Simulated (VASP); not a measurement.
# A VASP study of YSi2Ru2 (LDA): structure first, properties next, part 4 of 6

How well does LDA reproduce what experiment finds for YSi2Ru2? The cell is relaxed first, and properties follow on it. The start is a cell from a database of measured crystal structures.

VASP 6.6.1, plane waves and PAW; the level of theory is named at each step.

Still holding for the runs below: This run has no spin polarisation. Its electron count is odd, so without a moment it is a metal by construction. The k-mesh is coarse for a metal.

So far. Step 5 (Band structure (LDA)): There is no gap at this level. Step 6 (Density of states (LDA)): The finer mesh and the other smearing move the Fermi level by -0.01 eV from the 6×6×6 run, a small shift, which tests the Fermi level alone. Of the states within 0.3 eV of the Fermi level, the largest shares in the PAW spheres are Ru d 44 % and Y d 14 %. The rest lies in smaller channels or between the spheres. The relaxed cell has a = 4.109, c = 9.426 Å (conventional setting).

The database entry behind the starting cell has ideal inner coordinates that were not refined, so it need not match the best structure at ambient conditions.

### 7. Band structure (LDA + SOC)

This step: LDA, spin-orbit coupling; plane waves and PAW (Y_sv, Si, Ru_pv) (VASP 6.6.1).

The mesh alone shows little of the dispersion and can miss band extrema, so KPOINTS_OPT adds a path through the symmetry points after the self-consistent cycle. Spin-orbit coupling needs spinors and the noncollinear program, where each band holds one electron.

INCAR

```
SYSTEM = YSi2Ru2
PREC = Accurate
ENCUT = 400
EDIFF = 1E-06
NELM = 100
ISMEAR = 1
SIGMA = 0.2
LREAL = .FALSE.
ALGO = Normal
GGA = CA
LNONCOLLINEAR = .TRUE.
MAGMOM = 0 0 0 0 0 0 0 0 0 0 0 0 0 0 0
NBANDS = 58
GGA_COMPAT = .FALSE.
LASPH = .TRUE.
LSORBIT = .TRUE.
LMAXMIX = 4
LORBIT = 11
LWAVE = .FALSE.
LCHARG = .FALSE.
KPAR = 4
```

POSCAR

```
YSi2Ru2
1.0
   -4.1088480977      0.0000000000      0.0000000000
    0.0000000000      4.1088480977      0.0000000000
    2.0544240489     -2.0544240489     -4.7128482149
Y Si Ru
1 2 2
Direct
    0.0000000000      0.0000000000      0.0000000000
    0.6308304285      0.6308304285      0.2616608569
    0.3691695715      0.3691695715      0.7383391431
    0.7500000000      0.2500000000      0.5000000000
    0.2500000000      0.7500000000      0.5000000000
```

KPOINTS

```
Automatic mesh
0
Gamma
5 5 5
0 0 0
```

KPOINTS_OPT

```
Line mode
16
Line-mode
Reciprocal
  0.00000000   0.00000000   0.00000000 GAMMA
 -0.50000000   0.50000000   0.00000000 X

 -0.50000000   0.50000000   0.00000000 X
 -0.40498695   0.59501305  -0.09501305 Y

 -0.40498695   0.59501305  -0.09501305 Y
  0.00000000   0.59501305  -0.29750653 S

  0.00000000   0.59501305  -0.29750653 S
  0.00000000   0.00000000   0.00000000 GAMMA

  0.00000000   0.00000000   0.00000000 GAMMA
  0.00000000   0.00000000   0.50000000 Z

  0.00000000   0.00000000   0.50000000 Z
  0.00000000   0.40498695   0.29750653 S1

  0.00000000   0.40498695   0.29750653 S1
  0.00000000   0.50000000   0.00000000 N

  0.00000000   0.50000000   0.00000000 N
 -0.50000000   0.50000000   0.25000000 P

 -0.50000000   0.50000000   0.25000000 P
 -0.40498695   0.40498695   0.50000000 Y1

 -0.40498695   0.40498695   0.50000000 Y1
  0.00000000   0.00000000   0.50000000 Z

 -0.50000000   0.50000000   0.00000000 X
 -0.50000000   0.50000000   0.25000000 P
```

Potentials, in the order of the species: Y_sv, Si and Ru_pv (LDA family, release 64).

On the command line:

```sh
> mpirun -np 4 vasp_ncl
```

Log:

```text
[... set-up lines as in an earlier step ...]
 entering main loop
       N       E                     dE             d eps       ncg     rms          rms(c)
DAV:   1     0.363068961940E+03    0.36307E+03   -0.22619E+04  2256   0.134E+03
DAV:   2    -0.265704508150E+02   -0.38964E+03   -0.37458E+03  2252   0.406E+02
DAV:   3    -0.468809680394E+02   -0.20311E+02   -0.19710E+02  2902   0.807E+01
DAV:   4    -0.477158904598E+02   -0.83492E+00   -0.83193E+00  3016   0.122E+01
DAV:   5    -0.477306054513E+02   -0.14715E-01   -0.14710E-01  2744   0.176E+00    0.361E+01
DAV:   6    -0.456807064740E+02    0.20499E+01   -0.69113E+00  2396   0.167E+01    0.206E+01
DAV:   7    -0.455299184015E+02    0.15079E+00   -0.34453E+00  2952   0.103E+01    0.160E+01
DAV:   8    -0.452926852542E+02    0.23723E+00   -0.16175E+00  2494   0.810E+00    0.554E+00
DAV:   9    -0.452791593451E+02    0.13526E-01   -0.17183E-01  2458   0.238E+00    0.143E+00
DAV:  10    -0.452784958278E+02    0.66352E-03   -0.62758E-03  2550   0.423E-01    0.380E-01
DAV:  11    -0.452783445208E+02    0.15131E-03   -0.72664E-04  2572   0.157E-01    0.228E-01
DAV:  12    -0.452783194412E+02    0.25080E-04   -0.19313E-04  2358   0.908E-02    0.278E-02
DAV:  13    -0.452783145478E+02    0.48933E-05   -0.26723E-05  2754   0.233E-02    0.137E-02
DAV:  14    -0.452783145087E+02    0.39148E-07   -0.25117E-06  2414   0.704E-03
   1 F= -.45278315E+02 E0= -.45275748E+02  d E =-.770005E-02  mag=    -0.0000    -0.0000     0.0000
 Start KPOINTS_OPT (optional k-point list driver)
k-point batch [1-18\176]
       N       E                     dE             ncg
DAV:   1     0.492153909971E+02   -0.13399E+05     2280
DAV:   2    -0.678274632835E+04   -0.68320E+04     2268
DAV:   3    -0.712036761440E+04   -0.33762E+03     3002
DAV:   4    -0.713563764030E+04   -0.15270E+02     2880
DAV:   5    -0.713601048805E+04   -0.37285E+00     2932
DAV:   6    -0.713601961269E+04   -0.91246E-02     2904
DAV:   7    -0.713601990797E+04   -0.29529E-03     2814
DAV:   8    -0.713601991905E+04   -0.11073E-04     2360
DAV:   9    -0.713601991959E+04   -0.54115E-06     1590
[...]
k-point batch [163-176\176]
       N       E                     dE             ncg
DAV:   1     0.412561322805E+04   -0.19745E+05     1768
DAV:   2    -0.118282185863E+04   -0.53084E+04     1764
DAV:   3    -0.144444814400E+04   -0.26163E+03     2374
DAV:   4    -0.145522438569E+04   -0.10776E+02     2128
DAV:   5    -0.145552311875E+04   -0.29873E+00     2310
DAV:   6    -0.145552955984E+04   -0.64411E-02     2120
DAV:   7    -0.145552971166E+04   -0.15181E-03     2256
DAV:   8    -0.145552971487E+04   -0.32115E-05     1632
DAV:   9    -0.145552971497E+04   -0.99126E-07     1216
```

Elapsed: 3.7 min, on 4 MPI ranks of Intel Xeon Platinum 8259CL at 2.50GHz (Skylake/Cascade Lake), shared host; peak memory 1.5 GiB.

OUTCAR, selected parts (step 7):

```text
   k-points           NKPTS =     18   k-points in BZ     NKDIM =     18   number of bands    NBANDS=     58

   NELECT =      47.0000    total number of electrons

 E-fermi :   8.7409

 k-point     1 :       0.0000    0.0000    0.0000
  band No.  band energies     occupation
    ...
     44       8.3596      1.01070
     45       8.4669      1.03281
     46       8.4669      1.03281
     47       8.5871      0.98159
     48       8.5871      0.98159
     49       8.8516      0.10183
     50       8.8516      0.10183
     51      10.3247     -0.00000
     52      10.3247     -0.00000
     53      11.8813     -0.00000
    ...

  Total       -0.0244638     -0.0244638      0.1141577      0.0000000      0.0000000     -0.0000000
  in kB       -0.4926191     -0.4926191      2.2987514      0.0000000      0.0000000     -0.0000000
  external PRESSURE =       0.4378377 kB  Pullay stress =       0.0000000 kB

 POSITION                                       TOTAL-FORCE (eV/Angst)
 -----------------------------------------------------------------------------------
      0.00000      0.00000      0.00000        -0.000000      0.000000      0.000000
     -2.05442      2.05442     -1.23317        -0.000000      0.000000      0.029569
      0.00000     -0.00000     -3.47968         0.000000     -0.000000     -0.029569
     -2.05442     -0.00000     -2.35642        -0.000000      0.000000     -0.000000
      0.00000      2.05442     -2.35642         0.000000     -0.000000      0.000000
 -----------------------------------------------------------------------------------
    total drift:                               -0.000000      0.000000      0.000000

  FREE ENERGIE OF THE ION-ELECTRON SYSTEM (eV)
  ---------------------------------------------------
  free  energy   TOTEN  =       -45.2783145087 eV

  energy  without entropy=      -45.2706144589  energy(sigma->0) =      -45.27574783

 Spin-Orbit-Coupling matrix elements
 Ion:    1  E_soc:     -0.1039912
 Ion:    2  E_soc:     -0.0006639
 Ion:    3  E_soc:     -0.0006639
 Ion:    4  E_soc:     -0.2677997
 Ion:    5  E_soc:     -0.2677997

 magnetization (x)
# of ion       s       p       d       f       tot
--------------------------------------------------
    1        0.000  -0.000   0.000   0.000   0.000
    2        0.000   0.000   0.000   0.000   0.000
    3        0.000   0.000   0.000   0.000   0.000
    4        0.000   0.000  -0.000   0.000  -0.000
    5       -0.000   0.000  -0.000   0.000  -0.000
--------------------------------------------------
tot         -0.000  -0.000  -0.000   0.000  -0.000

 magnetization (y)
# of ion       s       p       d       f       tot
--------------------------------------------------
    1        0.000   0.000   0.000   0.000   0.000
    2        0.000   0.000   0.000   0.000   0.000
    3        0.000   0.000   0.000   0.000   0.000
    4        0.000   0.000   0.000   0.000   0.000
    5       -0.000   0.000   0.000   0.000  -0.000
--------------------------------------------------
tot         -0.000   0.000   0.000   0.000  -0.000

 magnetization (z)
# of ion       s       p       d       f       tot
--------------------------------------------------
    1        0.000  -0.000   0.000   0.000   0.000
    2        0.000   0.000   0.000   0.000   0.000
    3        0.000   0.000   0.000   0.000   0.000
    4        0.000   0.000   0.000   0.000   0.000
    5        0.000   0.000   0.000   0.000   0.000
--------------------------------------------------
tot          0.000  -0.000   0.000   0.000   0.000

[... 6 parts as in an earlier step ...]

[... 10 further parts left out ...]
```

This step gave:

```
bands                   : 58
irreducible k-points    : 18
free energy (TOTEN)     : -45.28 eV
energy at zero smearing : -45.28 eV
Fermi energy            : 8.741 eV
pressure                : 0.04378 GPa
```

On-site spin-orbit energy by atom:

| atom | on-site spin-orbit energy (eV) |
| --- | --- |
| Y1 | -0.104 |
| Si2 | -0.001 |
| Si3 | -0.001 |
| Ru4 | -0.268 |
| Ru5 | -0.268 |

Electronic bands along the path, in eV, zero at the Fermi level; # counts the bands kept:

| point | #21 | #22 | #25 | #26 | #27 | #28 | #29 | #30 |
| --- | --- | --- | --- | --- | --- | --- | --- | --- |
| Γ | -0.46 | -0.46 | -0.27 | -0.27 | -0.15 | -0.15 | 0.11 | 0.11 |
| 0.53 of the way | -1.08 | -1.08 | -0.69 | -0.69 | -0.38 | -0.38 | -0.08 | -0.08 |
| X | -2.00 | -2.00 | -0.65 | -0.65 | -0.51 | -0.51 | -0.43 | -0.43 |
| 0.53 of the way | -1.99 | -1.99 | -0.65 | -0.65 | -0.61 | -0.61 | 0.07 | 0.07 |
| Y | -2.02 | -2.02 | -0.65 | -0.65 | -0.31 | -0.31 | 0.57 | 0.57 |
| 0.47 of the way | -1.86 | -1.86 | -0.82 | -0.82 | 0.37 | 0.37 | 1.57 | 1.57 |
| S | -1.61 | -1.61 | -1.39 | -1.39 | 1.18 | 1.18 | 1.36 | 1.36 |
| 0.53 of the way | -1.03 | -1.03 | -0.85 | -0.85 | 0.08 | 0.08 | 0.39 | 0.39 |
| Γ | -0.46 | -0.46 | -0.27 | -0.27 | -0.15 | -0.15 | 0.11 | 0.11 |
| 0.47 of the way | -0.08 | -0.08 | 0.08 | 0.08 | 0.28 | 0.28 | 1.47 | 1.47 |
| Z | -0.01 | -0.01 | 0.56 | 0.56 | 1.37 | 1.37 | 1.58 | 1.58 |
| 0.53 of the way | -0.84 | -0.84 | -0.26 | -0.26 | 1.49 | 1.49 | 2.12 | 2.12 |
| S1 | -1.61 | -1.61 | -1.39 | -1.39 | 1.18 | 1.18 | 1.36 | 1.36 |
| 0.53 of the way | -1.75 | -1.75 | -1.18 | -1.18 | 0.48 | 0.48 | 1.04 | 1.04 |
| N | -1.87 | -1.87 | -0.75 | -0.75 | -0.21 | -0.21 | 0.94 | 0.94 |
| 0.47 of the way | -1.65 | -1.65 | -1.03 | -1.03 | -0.19 | -0.19 | 0.81 | 0.81 |
| P | -1.96 | -1.96 | -0.64 | -0.64 | -0.60 | -0.60 | -0.52 | -0.52 |
| 0.53 of the way | -1.90 | -1.90 | -0.64 | -0.64 | -0.62 | -0.62 | -0.01 | -0.01 |
| Y1 | -2.02 | -2.02 | -0.65 | -0.65 | -0.31 | -0.31 | 0.57 | 0.57 |
| 0.53 of the way | -1.19 | -1.19 | -0.54 | -0.54 | 1.90 | 1.90 | 2.04 | 2.04 |
| Z | -0.01 | -0.01 | 0.56 | 0.56 | 1.37 | 1.37 | 1.58 | 1.58 |
| jump to X | -2.00 | -2.00 | -0.65 | -0.65 | -0.51 | -0.51 | -0.43 | -0.43 |
| 0.53 of the way | -1.98 | -1.98 | -0.63 | -0.63 | -0.54 | -0.54 | -0.49 | -0.49 |
| P | -1.96 | -1.96 | -0.64 | -0.64 | -0.60 | -0.60 | -0.52 | -0.52 |

Of the projections kept (Y, Si, Ru), the largest for each band there; the rest of the weight can lie on other orbitals:

| point | #21 | #22 | #25 | #26 | #27 | #28 | #29 | #30 |
| --- | --- | --- | --- | --- | --- | --- | --- | --- |
| Γ | Ru 0.69 | Ru 0.69 | Ru 0.58 | Ru 0.58 | Ru 0.52 | Ru 0.52 | Ru 0.79 | Ru 0.79 |
| X | Ru 0.89 | Ru 0.89 | Ru 0.96 | Ru 0.96 | Ru 0.99 | Ru 0.99 | Y 0.55 | Y 0.55 |
| Y | Ru 0.89 | Ru 0.89 | Ru 0.97 | Ru 0.97 | Ru 0.65 | Ru 0.65 | Ru 0.63 | Ru 0.63 |
| S | Ru 0.88 | Ru 0.88 | Ru 0.92 | Ru 0.92 | Ru 0.57 | Ru 0.57 | Ru 0.55 | Ru 0.55 |
| Γ | Ru 0.69 | Ru 0.69 | Ru 0.58 | Ru 0.58 | Ru 0.52 | Ru 0.52 | Ru 0.79 | Ru 0.79 |
| Z | Ru 0.99 | Ru 0.99 | Ru 0.80 | Ru 0.80 | Y 0.60 | Y 0.60 | Ru 1.00 | Ru 1.00 |

There is no gap at this level.

Of the bands kept, 8 cross the Fermi level on this path (spinor bands, one electron each).

[end of part 4 of 6]

[Lines on the potential files, build, host, timing and source positions are cut from VASP's logs without a mark.]

[Logs are printed without paths, hosts, clocks, repeated set-up lines and the standing remarks that a program may print on its own settings, such as how far it seeks lower states.]

[Hosts, paths, dates, database ids (printed as entryN), source tags and the programs' standing remarks are cut or masked in the printed files.]

[A measured line is paired with the nearest computed mode of its activity, which favours agreement.]

[In band tables of VASP the shares of atoms and orbitals are scaled to a sum of 1 inside the atoms' spheres.]
